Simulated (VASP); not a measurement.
# Ta2O5 (I4/mmm) in VASP: further runs, part 2 of 2

VASP 6.6.1.

### Step 4. Single point, PBEsol (strain +0.0750 x Voigt [1, 1, 0, 0, 0, 0], atoms carried along)

Contents of INCAR:

```
  PREC = Accurate
  ENCUT = 520
  EDIFF = 1E-6
  ISMEAR = 0
  SIGMA = 0.05
  LREAL = F
  LASPH = T
  NELM = 60
  ALGO = Normal
  ISIF = 2
  LWAVE = F
  LCHARG = F
  GGA = PS
  NBANDS = 35
```

Contents of KPOINTS:

```
regular mesh
0
Gamma
  8 8 8
```

Contents of POSCAR:

```
Ta2O5
1.0
   -2.8168942747      2.8168942747      4.7914434112
    2.8168942747     -2.8168942747      4.7914434112
    2.8168942747      2.8168942747     -4.7914434112
Ta O
2 5
Direct
    0.1966381746      0.1966381746      0.0000000000
    0.8033618254      0.8033618254      0.0000000000
    0.0000000000      0.0000000000      0.0000000000
    0.5000000000      0.0000000000      0.0000000000
    0.0000000000      0.5000000000      0.0000000000
    0.0000000000      0.0000000000      0.5000000000
    0.5000000000      0.5000000000      0.5000000000
```

Potentials or basis: VASP PAW PBE potentials, release 64 (Ta_pv, O).

Command:

```
$ cat potpaw_PBE.64/Ta_pv/POTCAR potpaw_PBE.64/O/POTCAR > POTCAR
$ mpirun -np 1 vasp_std > vasp.out
```

OUTCAR:

```text
PREC = Accurate
   ENCUT = 520
   EDIFF = 1E-6
   ISMEAR = 0
   LREAL = F
   LASPH = T
   NELM = 60
   ISIF = 2
   GGA = PS

 ion  position               nearest neighbor table
   1  0.197  0.197  0.000-   3 1.88   4 2.06   5 2.06   7 2.06   6 2.06
   2  0.803  0.803  0.000-   3 1.88   4 2.06   5 2.06   6 2.06   7 2.06
   3  0.000  0.000  0.000-   1 1.88   2 1.88
   4  0.500  0.000  0.000-   1 2.06   2 2.06
   5  0.000  0.500  0.000-   1 2.06   2 2.06
   6  0.000  0.000  0.500-   1 2.06   2 2.06
   7  0.500  0.500  0.500-   2 2.06   1 2.06

  LATTYP: Found a body centered tetragonal cell.
 ALAT       =     5.6337885494
 C/A-ratio  =     1.7009667186

  Lattice vectors:

 A1 = (  -2.8168942747,   2.8168942747,   4.7914434112)
 A2 = (   2.8168942747,  -2.8168942747,   4.7914434112)
 A3 = (   2.8168942747,   2.8168942747,  -4.7914434112)

Analysis of symmetry for initial positions (statically):
=====================================================================
 Subroutine PRICEL returns:
 Original cell was already a primitive cell.

 Routine SETGRP: Setting up the symmetry group for a
[... 177 lines left out ...]

  energy without entropy =      -68.33227752  energy(sigma->0) =      -68.33227752

 E-fermi :  -0.6662     XC(G=0):  -7.6588

 val. band max:       -0.9902917275   @ k =   0.0000   0.0000   0.0000
 cond. band min:       0.3001208891   @ k =   0.0000   0.0000   0.0000
 fundamental gap:      1.2904126166
 Fermi energy:        -0.6661752685

 k-point     1 :       0.0000    0.0000    0.0000
  band No.  band energies     occupation
      1     -36.9476      2.00000
      2     -36.8494      2.00000
      3     -36.4844      2.00000
      4     -36.4844      2.00000
      5     -36.4420      2.00000
      6     -36.4420      2.00000
[... 901 lines left out ...]
     34       3.9053      0.00000
     35       4.7380      0.00000

 [... further k-points ...]
[... 5 lines left out ...]
  --------------------------------------------------------------------------------------
  -------------------------------------------------------------------------------------
  Total      -23.2590733    -23.2590733     -4.5616435      0.0000000     -0.0000000      0.0000000
  in kB     -245.0391864   -245.0391864    -48.0578655      0.0000000     -0.0000000      0.0000000
  external PRESSURE =    -179.3787461 kB  Pullay stress =       0.0000000 kB

 VOLUME and BASIS-vectors are now :
 -----------------------------------------------------------------------------
  energy-cutoff  :      520.00
  volume of cell :      152.08
      direct lattice vectors                 reciprocal lattice vectors
    -2.816894275  2.816894275  4.791443411     0.000000000  0.177500450  0.104352688
     2.816894275 -2.816894275  4.791443411     0.177500450  0.000000000  0.104352688
     2.816894275  2.816894275 -4.791443411     0.177500450  0.177500450  0.000000000

 POSITION                                       TOTAL-FORCE (eV/Angst)
 -----------------------------------------------------------------------------------
      0.00000      0.00000      1.88436         0.000000      0.000000      2.670313
      0.00000      0.00000      7.69853        -0.000000     -0.000000     -2.670313
      0.00000      0.00000      0.00000         0.000000      0.000000      0.000000
     -1.40845      1.40845      2.39572         0.000000      0.000000      0.000000
      1.40845     -1.40845      2.39572         0.000000      0.000000      0.000000
      1.40845      1.40845     -2.39572         0.000000      0.000000      0.000000
      1.40845      1.40845      2.39572         0.000000      0.000000      0.000000
 -----------------------------------------------------------------------------------
    total drift:                                0.000000      0.000000     -0.000000

  FREE ENERGIE OF THE ION-ELECTRON SYSTEM (eV)
  ---------------------------------------------------
  free  energy   TOTEN  =       -68.3322775246 eV

  energy  without entropy=      -68.3322775246  energy(sigma->0) =      -68.33227752
```

OSZICAR:

```text
N       E                     dE             d eps       ncg     rms          rms(c)
DAV:   1     0.422826786184E+03    0.42283E+03   -0.27259E+04  4290   0.136E+03
DAV:   2    -0.518723134653E+02   -0.47470E+03   -0.46113E+03  5372   0.363E+02
DAV:   3    -0.835187746726E+02   -0.31646E+02   -0.31472E+02  4642   0.950E+01
DAV:   4    -0.840469543124E+02   -0.52818E+00   -0.52634E+00  5385   0.131E+01
DAV:   5    -0.840563511933E+02   -0.93969E-02   -0.93818E-02  5053   0.169E+00    0.395E+01
DAV:   6    -0.694010269469E+02    0.14655E+02   -0.76949E+01  5064   0.492E+01    0.149E+01
DAV:   7    -0.685881969175E+02    0.81283E+00   -0.71313E+00  4898   0.144E+01    0.107E+01
DAV:   8    -0.684376980967E+02    0.15050E+00   -0.14223E+00  5410   0.877E+00    0.385E+00
DAV:   9    -0.683328027394E+02    0.10490E+00   -0.20255E-01  5323   0.296E+00    0.101E+00
DAV:  10    -0.683284268046E+02    0.43759E-02   -0.23313E-02  5631   0.906E-01    0.285E-01
DAV:  11    -0.683312980675E+02   -0.28713E-02   -0.58446E-03  4608   0.454E-01    0.792E-02
DAV:  12    -0.683320010236E+02   -0.70296E-03   -0.73671E-04  5053   0.169E-01    0.633E-02
DAV:  13    -0.683322555391E+02   -0.25452E-03   -0.21367E-04  4802   0.779E-02    0.355E-02
DAV:  14    -0.683322769653E+02   -0.21426E-04   -0.13418E-04  5265   0.737E-02    0.155E-02
DAV:  15    -0.683322767059E+02    0.25939E-06   -0.11923E-05  5019   0.236E-02    0.375E-03
DAV:  16    -0.683322775246E+02   -0.81866E-06   -0.21833E-06  4147   0.817E-03
   1 F= -.68332278E+02 E0= -.68332278E+02  d E =-.211500E-21
```

stdout:

```text
POSCAR found type information on POSCAR TaO
 POSCAR found :  2 types and       7 ions
 scaLAPACK will be used
 -----------------------------------------------------------------------------
|                                                                             |
|                                                                             |
|     You enforced a specific xc type in the INCAR file but a different       |
|     I HOPE YOU KNOW WHAT YOU ARE DOING!                                     |
|                                                                             |
 -----------------------------------------------------------------------------

 LDA part: xc-table for (Slater+PW92), standard interpolation
 POSCAR, INCAR and KPOINTS ok, starting setup
 FFT: planning ... GRIDC
 FFT: planning ... GRID_SOFT
 FFT: planning ... GRID
 WAVECAR not read
 entering main loop
```

Run time: 5.3 min. Hardware: 1 thread of Intel Xeon Platinum 8488C (Sapphire Rapids), shared host; peak memory 0.46 GiB.

Results:

| Item | Value |
| --- | --- |
| Free energy | -68.3323 eV |
| Pressure | -17.9 GPa |
| Largest force | 2.670 eV/Å |
| Band gap on the k mesh | 1.29 eV, direct |

Forces on the atoms (eV/Å):
```
Ta   0.000  0.000  2.670
Ta   0.000  0.000 -2.670
O    0.000  0.000  0.000
O    0.000  0.000  0.000
O    0.000  0.000  0.000
O    0.000  0.000  0.000
O    0.000  0.000  0.000
```

Stress tensor (GPa, compression positive):
```
-24.50   0.00   0.00
  0.00 -24.50   0.00
  0.00   0.00  -4.81
```

Caveat: so large a pressure means that the cell lies far from this level's equilibrium, or that cutoff or potentials fall short; the potentials were made for another functional, which shifts forces and pressure; spin-orbit coupling is left out, which moves the levels of the heavy elements.

### Step 5. The runs side by side

```tsv
cell	gap on the mesh (eV)	pressure (GPa)	largest force (eV/Å)
strain +0.0250 x Voigt [1, 1, 0, 0, 0, 0], atoms carried along	1.50	-7.4	1.21
strain +0.0500 x Voigt [1, 1, 0, 0, 0, 0], atoms carried along	1.40	-13.5	2.07
strain +0.0750 x Voigt [1, 1, 0, 0, 0, 0], atoms carried along	1.29	-17.9	2.67
```

Alike in all rows: task single point; level PBEsol; potentials or basis VASP PAW PBE potentials, release 64 (Ta_pv, O); no spin polarisation; k mesh 8 × 8 × 8; cutoff (eV) 520; smearing gaussian 0.05 eV.

Caveats: spin-orbit coupling is left out, which moves the levels of the heavy elements; the PAW data sets were made with another functional, which shifts forces and pressure a little (some runs); so large a pressure means that the cell lies far from this level's equilibrium, or that cutoff or potentials fall short (some runs); the potentials were made for another functional, which shifts forces and pressure (some runs).

Absolute energies hang on the potentials; compare differences alone.
